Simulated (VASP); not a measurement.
# YPt3 (Pm-3m) in VASP: further runs

YPt3 is run at these levels: r2SCAN; tasks: single point, relaxation of the atoms, relaxation of cell and atoms.

Everything below comes from runs of VASP 6.6.1. Logs are shortened: lines on timing, memory, paths and dates and some standing lists are left out, and cuts for length are marked.

### 1 The cell of the first run

The structure is cubic, space group Pm-3m (No. 221). The conventional cell has a = 4.014 Å, b = 4.014 Å, c = 4.014 Å, α = 90.00°, β = 90.00°, γ = 90.00°. Within 3.7 Å of Y (site symmetry m-3m) lie 12 Pt at 2.84 Å. Within 3.7 Å of Pt (site symmetry 4/mmm) lie 4 Y at 2.84 Å and 8 Pt at 2.84 Å.

### 2 Single point, r2SCAN

POSCAR reads:

```
YPt3
1.0
    4.0141487600      0.0000000000      0.0000000000
    0.0000000000      4.0141487600      0.0000000000
    0.0000000000      0.0000000000      4.0141487600
Y Pt
1 3
Direct
    0.0000000000      0.0000000000      0.0000000000
    0.0000000000      0.5000000000      0.5000000000
    0.5000000000      0.0000000000      0.5000000000
    0.5000000000      0.5000000000      0.0000000000
```

INCAR.step1 reads:

```
PREC = Accurate ; ENCUT = 630
ISMEAR = -1 ; SIGMA = 0.1
LREAL = F ; LASPH = T
NELM = 120 ; NBANDS = 40
GGA = PE ; ALGO = Normal
EDIFF = 1E-5 ; LWAVE = T
LCHARG = F ; GGA_COMPAT = F
```

INCAR.step2 reads:

```
PREC = Accurate ; ENCUT = 630
EDIFF = 1E-6 ; ISMEAR = -1
SIGMA = 0.1 ; LREAL = F
LASPH = T ; NELM = 120
ALGO = Normal ; ISIF = 2
LWAVE = F ; LCHARG = F
METAGGA = R2SCAN ; LMIXTAU = T
NBANDS = 40 ; ISTART = 1
GGA_COMPAT = F
```

KPOINTS reads:

```
Automatic mesh
0
Gamma
  8 8 8
```

Potentials or basis: VASP PAW PBE potentials, release 64 (Y_sv, Pt_sv_GW).

Launch:

```
$ cat potpaw_PBE.64/Y_sv/POTCAR potpaw_PBE.64/Pt_sv_GW/POTCAR > POTCAR
$ cp INCAR.step1 INCAR
$ mpirun -np 1 vasp_std > vasp.out
$ cp INCAR.step2 INCAR
$ mpirun -np 1 vasp_std > vasp.out
```

OUTCAR:

```text
PREC = Accurate
   ENCUT = 630
   EDIFF = 1E-6
   ISMEAR = -1
   LREAL = F
   LASPH = T
   NELM = 120
   ISIF = 2
   METAGGA = R2SCAN
   ISTART = 1

 ion  position               nearest neighbor table
   1  0.000  0.000  0.000-   2 2.84   3 2.84   4 2.84   2 2.84   3 2.84   2 2.84   4 2.84   2 2.84
                             3 2.84   4 2.84   3 2.84   4 2.84
   2  0.000  0.500  0.500-   1 2.84   3 2.84   4 2.84   1 2.84   4 2.84   1 2.84   3 2.84   1 2.84
                             3 2.84   4 2.84   4 2.84   3 2.84
   3  0.500  0.000  0.500-   1 2.84   2 2.84   4 2.84   1 2.84   4 2.84   2 2.84   4 2.84   4 2.84
                             1 2.84   2 2.84   1 2.84   2 2.84
   4  0.500  0.500  0.000-   1 2.84   2 2.84   3 2.84   2 2.84   3 2.84   1 2.84   3 2.84   3 2.84
                             1 2.84   2 2.84   2 2.84   1 2.84

  LATTYP: Found a simple cubic cell.
 ALAT       =     4.0141487600

  Lattice vectors:

 A1 = (   4.0141487600,   0.0000000000,   0.0000000000)
 A2 = (   0.0000000000,   4.0141487600,   0.0000000000)
 A3 = (   0.0000000000,   0.0000000000,   4.0141487600)

Analysis of symmetry for initial positions (statically):
=====================================================================
 Subroutine PRICEL returns:
 Original cell was already a primitive cell.

 Routine SETGRP: Setting up the symmetry group for a
 simple cubic supercell.

 Subroutine GETGRP returns: Found 48 space group operations
 (whereof 48 operations were pure point group operations)
 out of a pool of 48 trial point group operations.

The static configuration has the point symmetry O_h .

Analysis of symmetry for dynamics (positions and initial velocities):
=====================================================================
 Subroutine PRICEL returns:
 Original cell was already a primitive cell.

 Routine SETGRP: Setting up the symmetry group for a
 simple cubic supercell.

 Subroutine GETGRP returns: Found 48 space group operations
 (whereof 48 operations were pure point group operations)
 out of a pool of 48 trial point group operations.

The dynamic configuration has the point symmetry O_h .

 Subroutine INISYM returns: Found 48 space group operations
 (whereof 48 operations are pure point group operations),
 and found     1 'primitive' translations

----------------------------------------------------------------------------------------

                                     Primitive cell

  volume of cell :      64.6815

  direct lattice vectors                    reciprocal lattice vectors
     4.014148760  0.000000000  0.000000000     0.249118819  0.000000000  0.000000000
     0.000000000  4.014148760  0.000000000     0.000000000  0.249118819  0.000000000
     0.000000000  0.000000000  4.014148760     0.000000000  0.000000000  0.249118819

  length of vectors
     4.014148760  4.014148760  4.014148760     0.249118819  0.249118819  0.249118819

  position of ions in fractional coordinates (direct lattice)
     0.000000000  0.000000000  0.000000000
     0.000000000  0.500000000  0.500000000
     0.500000000  0.000000000  0.500000000
     0.500000000  0.500000000  0.000000000

  ion indices of the primitive-cell ions
   primitive index   ion index
                 1           1
                 2           2
                 3           3
                 4           4

----------------------------------------------------------------------------------------

 KPOINTS: Automatic mesh

Automatic generation of k-mesh.
 Grid dimensions read from file:
 generate k-points for:    8    8    8

 Generating k-lattice:

  Cartesian coordinates                     Fractional coordinates (reciprocal lattice)
     0.031139852  0.000000000  0.000000000     0.125000000  0.000000000  0.000000000
     0.000000000  0.031139852  0.000000000     0.000000000  0.125000000  0.000000000
     0.000000000  0.000000000  0.031139852     0.000000000  0.000000000  0.125000000

  Length of vectors
     0.031139852  0.031139852  0.031139852

  Shift w.r.t. Gamma in fractional coordinates (k-lattice)
     0.000000000  0.000000000  0.000000000

 Subroutine IBZKPT returns following result:
 ===========================================

 Found     35 irreducible k-points:

 Following reciprocal coordinates:
            Coordinates               Weight
  0.000000  0.000000  0.000000      1.000000
  0.125000  0.000000  0.000000      6.000000
  0.250000  0.000000  0.000000      6.000000
  0.375000  0.000000  0.000000      6.000000
  0.500000  0.000000  0.000000      3.000000
  0.125000  0.125000  0.000000     12.000000
[... 16 lines left out ...]
  0.375000  0.375000  0.125000     24.000000
  0.500000  0.375000  0.125000     24.000000
 [... further k-points ...]
   k-points           NKPTS =     35   k-points in BZ     NKDIM =     35   number of bands    NBANDS=     40
   number of dos      NEDOS =    301   number of ions     NIONS =      4
   total plane-waves  NPLWV =  46656
   dimension x,y,z NGX =    36 NGY =   36 NGZ =   36
   dimension x,y,z NGXF=    72 NGYF=   72 NGZF=   72
   ions per type =               1   3
   NGX,Y,Z   is equivalent  to a cutoff of  14.91, 14.91, 14.91 a.u.
   NGXF,Y,Z  is equivalent  to a cutoff of  29.82, 29.82, 29.82 a.u.
 SYSTEM =  unknown system
   PREC   = accura    normal or accurate (medium, high low for compatibility)
   ISTART =      1    job   : 0-new  1-cont  2-samecut
   ICHARG =      0    charge: 1-file 2-atom 10-const
   ISPIN  =      1    spin polarized calculation?
   LNONCOLLINEAR =      F non collinear calculations
   LSORBIT =      F    spin-orbit coupling
   LASPH  =      T    aspherical Exc in radial PAW
   ENCUT  =  630.0 eV  46.30 Ry    6.80 a.u.   8.22  8.22  8.22*2*pi/ulx,y,z
   NELM   =    120;   NELMIN=  2; NELMDL=  0     # of ELM steps
   EDIFF  = 0.1E-05   stopping-criterion for ELM
   LREAL  =      F    real-space projection
   EDIFFG = 0.1E-04   stopping-criterion for IOM
   NSW    =      0    number of steps for IOM
   IBRION =     -1    ionic relax: 0-MD 1-quasi-New 2-CG
   NFREE  =      0    steps in history (QN), initial steepest desc. (CG)
   ISIF   =      2    stress and relaxation
   ISYM   =      2    0-nonsym 1-usesym 2-fastsym
   POTIM  = 0.5000    time-step for ionic-motion
   TEBEG  =    0.0;   TEEND  =   0.0 temperature during run
   PSTRESS=    0.0 pullay stress
   NELECT =      65.0000    total number of electrons
   NUPDOWN=      -1.0000    fix difference up-down
   EMIN   =  10.00;   EMAX   =-10.00  energy-range for DOS
   EFERMI =   0.00;   METHOD = LEGACY
   ISMEAR =    -1;   SIGMA  =   0.10  broadening in eV -4-tet -1-fermi 0-gaus
   EFERMI_NEDOS =   21; number of points for ismear=-14 and -15
   IALGO  =     38    algorithm
   IMIX   =      4    mixing-type and parameters
     AMIX     =   0.40;   BMIX     =  1.00
     AMIX_MAG =   1.60;   BMIX_MAG =  1.00
  volume/ion in A,a.u.               =      16.17       109.12
  Fermi-wavevector in a.u.,A,eV,Ry     =   1.639781  3.098737 36.584452  2.688881
  Thomas-Fermi vector in A             =   2.730529
   LORBIT       =      0    0 simple, 1 ext, 2 COOP (PROOUT), +10 PAW based schemes
   METAGGA = R2SCAN    functional components
   LHFCALC =     F    Hartree Fock is set to
   AEXX    =    0.0000 exact exchange contribution
   IVDW    =     0    specifies the selected vdW correction
   LEPSILON=     F    determine dielectric tensor
   LRPA    =     F    only Hartree local field effects (RPA)
 non-spin polarized calculation
  energy-cutoff  :      630.00
  volume of cell :       64.68
 maximum number of plane-waves:      2360
 NGX is ok and might be reduce to    36
   NGX = 17   NGY = 17   NGZ = 17

 number of electron      64.9999997 magnetization

 Free energy of the ion-electron system (eV)
  ---------------------------------------------------
  ext. energy  EPLUGINS =         0.00000000
  ---------------------------------------------------
  free energy    TOTEN  =      -178.66353541 eV

  energy without entropy =     -178.57643558  energy(sigma->0) =     -178.61998549

 E-fermi :   8.9048     XC(G=0): -14.4274

 val. band max:        8.8812875129   @ k =   0.5000   0.5000   0.2500
 cond. band min:       8.9141283028   @ k =   0.5000   0.1250   0.0000
 fundamental gap:      0.0328407899
 Fermi energy:         8.9047529922

 k-point     1 :       0.0000    0.0000    0.0000
  band No.  band energies     occupation
      1     -91.4714      2.00000
      2     -91.4445      2.00000
      3     -91.4445      2.00000
      4     -45.2154      2.00000
      5     -45.2154      2.00000
      6     -45.2154      2.00000
[... 32 lines left out ...]
     39      16.1540      0.00000
     40      16.1540      0.00000

 k-point     2 :       0.1250    0.0000    0.0000
  band No.  band energies     occupation
      1     -91.4705      2.00000
      2     -91.4455      2.00000
      3     -91.4445      2.00000
      4     -45.2095      2.00000
      5     -45.2095      2.00000
      6     -45.2059      2.00000
[... 32 lines left out ...]
     39      16.0388      0.00000
     40      16.0932      0.00000

 k-point     3 :       0.2500    0.0000    0.0000
  band No.  band energies     occupation
      1     -91.4680      2.00000
      2     -91.4477      2.00000
      3     -91.4443      2.00000
      4     -45.1938      2.00000
      5     -45.1938      2.00000
      6     -45.1785      2.00000
[... 32 lines left out ...]
     39      16.3849      0.00000
     40      16.5437      0.00000

 k-point     4 :       0.3750    0.0000    0.0000
  band No.  band energies     occupation
      1     -91.4646      2.00000
      2     -91.4513      2.00000
      3     -91.4444      2.00000
      4     -45.1746      2.00000
      5     -45.1746      2.00000
      6     -45.1376      2.00000
[... 32 lines left out ...]
     39      15.8542      0.00000
     40      17.7874      0.00000
[... 772 lines left out ...]
     39      16.5041      0.00000
     40      17.0341      0.00000

 k-point    23 :       0.3750    0.3750    0.1250
  band No.  band energies     occupation
      1     -91.4588      2.00000
      2     -91.4521      2.00000
      3     -91.4495      2.00000
      4     -45.2104      2.00000
      5     -45.1726      2.00000
      6     -45.1201      2.00000
[... 32 lines left out ...]
     39      16.3194      0.00000
     40      16.4582      0.00000

 k-point    24 :       0.5000    0.3750    0.1250
  band No.  band energies     occupation
      1     -91.4567      2.00000
      2     -91.4534      2.00000
      3     -91.4502      2.00000
      4     -45.2051      2.00000
      5     -45.1867      2.00000
      6     -45.1204      2.00000
[... 32 lines left out ...]
     39      16.2650      0.00000
     40      16.5882      0.00000

 [... further k-points ...]
[... 5 lines left out ...]
  --------------------------------------------------------------------------------------
  -------------------------------------------------------------------------------------
  Total        5.2149440      5.2149440      5.2149440     -0.0000000     -0.0000000      0.0000000
  in kB      129.1754083    129.1754083    129.1754083     -0.0000000     -0.0000000      0.0000000
  external PRESSURE =     129.1754083 kB  Pullay stress =       0.0000000 kB

 VOLUME and BASIS-vectors are now :
 -----------------------------------------------------------------------------
  energy-cutoff  :      630.00
  volume of cell :       64.68
      direct lattice vectors                 reciprocal lattice vectors
     4.014148760  0.000000000  0.000000000     0.249118819  0.000000000  0.000000000
     0.000000000  4.014148760  0.000000000     0.000000000  0.249118819  0.000000000
     0.000000000  0.000000000  4.014148760     0.000000000  0.000000000  0.249118819

 POSITION                                       TOTAL-FORCE (eV/Angst)
 -----------------------------------------------------------------------------------
      0.00000      0.00000      0.00000         0.000000      0.000000      0.000000
      0.00000      2.00707      2.00707         0.000000      0.000000      0.000000
      2.00707      0.00000      2.00707         0.000000      0.000000      0.000000
      2.00707      2.00707      0.00000         0.000000      0.000000      0.000000
 -----------------------------------------------------------------------------------
    total drift:                                0.000000      0.000000      0.000000

  FREE ENERGIE OF THE ION-ELECTRON SYSTEM (eV)
  ---------------------------------------------------
  free  energy   TOTEN  =      -178.6635354060 eV

  energy  without entropy=     -178.5764355786  energy(sigma->0) =     -178.61998549
```

Wall time 11 min (1 thread of AMD EPYC 7R43 (Zen 3), shared host); peak memory 0.26 GiB.

Results:

```
Free energy            : -178.6635 eV
Pressure               : 12.9 GPa
Band gap on the k mesh : zero (an odd number of electrons rules out a gap without spin polarisation)
```

Caveat: the cell stands under pressure; the PAW data sets were made with another functional, which shifts forces and pressure a little; spin-orbit coupling is left out, which moves the levels of the heavy elements.

(Continued in part 2 of 2.)

The gap in the log of VASP goes by the Fermi energy; the results here count the filled bands.